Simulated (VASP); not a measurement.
A run of VASP 6.6.1 is set up as follows.

The input POSCAR.step1:

```
NiSb
1.0
    3.9668936185      0.0000000000      0.0000000000
   -1.9834468093      3.4354306478      0.0000000000
    0.0000000000      0.0000000000      5.1706963663
Sb Ni
2 2
Direct
    0.6666666667      0.3333333333      0.7500000000
    0.3333333333      0.6666666667      0.2500000000
    0.0000000000      0.0000000000      0.5000000000
    0.0000000000      0.0000000000      0.0000000000
```

File POSCAR.step2:

```
NiSb
1.0
    3.9280000000      0.0000000000      0.0000000000
   -1.9640000000      3.4017477861      0.0000000000
    0.0000000000      0.0000000000      5.1200000000
Sb Ni
2 2
Direct
    0.6666666700      0.3333333300      0.7500000000
    0.3333333300      0.6666666700      0.2500000000
    0.0000000000      0.0000000000      0.5000000000
    0.0077481100      0.0077481100      0.0077481100
```

File INCAR:

```
ALGO     = Normal         # electronic algorithm
EDIFF    = 1E-7           # SCF threshold, eV
ENCUT    = 520            # plane-wave cutoff, eV
GGA      = 91             # functional
GGA_COMPAT= False        
ISIF     = 2              # what is computed and relaxed
ISMEAR   = 0              # smearing method
ISPIN    = 2              # spin polarisation
KPAR     = 4            
LASPH    = True           # aspherical terms in the spheres
LCHARG   = False          # write CHGCAR
LMAXMIX  = 4              # l up to which the mixer works
LORBIT   = 11             # projections on sites
LREAL    = False          # projectors in reciprocal space
LWAVE    = False          # write WAVECAR
MAGMOM   = 0 0 1 1        # initial moments
NBANDS   = 27             # bands
NELM     = 150            # most SCF steps
PREC     = Accurate       # precision mode
SIGMA    = 0.02           # smearing width, eV
VOSKOWN  = 0
```

KPOINTS

```
k-points
0
Gamma
  9 9 6
```

Potentials or basis: VASP PAW PBE potentials, release 64 (Sb, Ni).

Run with:

```bash
$ cat potpaw_PBE.64/Sb/POTCAR potpaw_PBE.64/Ni/POTCAR > POTCAR
$ cp POSCAR.step1 POSCAR
$ mpirun -np 4 vasp_std > vasp.out
$ rm WAVECAR CHG
$ cp POSCAR.step2 POSCAR
$ mpirun -np 4 vasp_std > vasp.out
```

**Question.** What does it give for the net moment?

**Answer.** 0.00 μB per cell.

**Question.** What does it give for the pressure?

**Answer.** 4.1 GPa.

Stress tensor (GPa, compression positive):
```
 4.19 -0.02  0.00
-0.02  4.32  0.04
 0.00  0.04  3.93
```

Caveat: the PAW data sets were made with another functional, which shifts forces and pressure a little. Spin-orbit coupling is left out, which matters for the levels of Sb.

Cost: the VASP run behind this (4 atoms in its input) took 2.8 min of wall time on 4 MPI ranks of Intel Xeon 6975P-C (Granite Rapids). The host was shared with other jobs, which can slow a run.
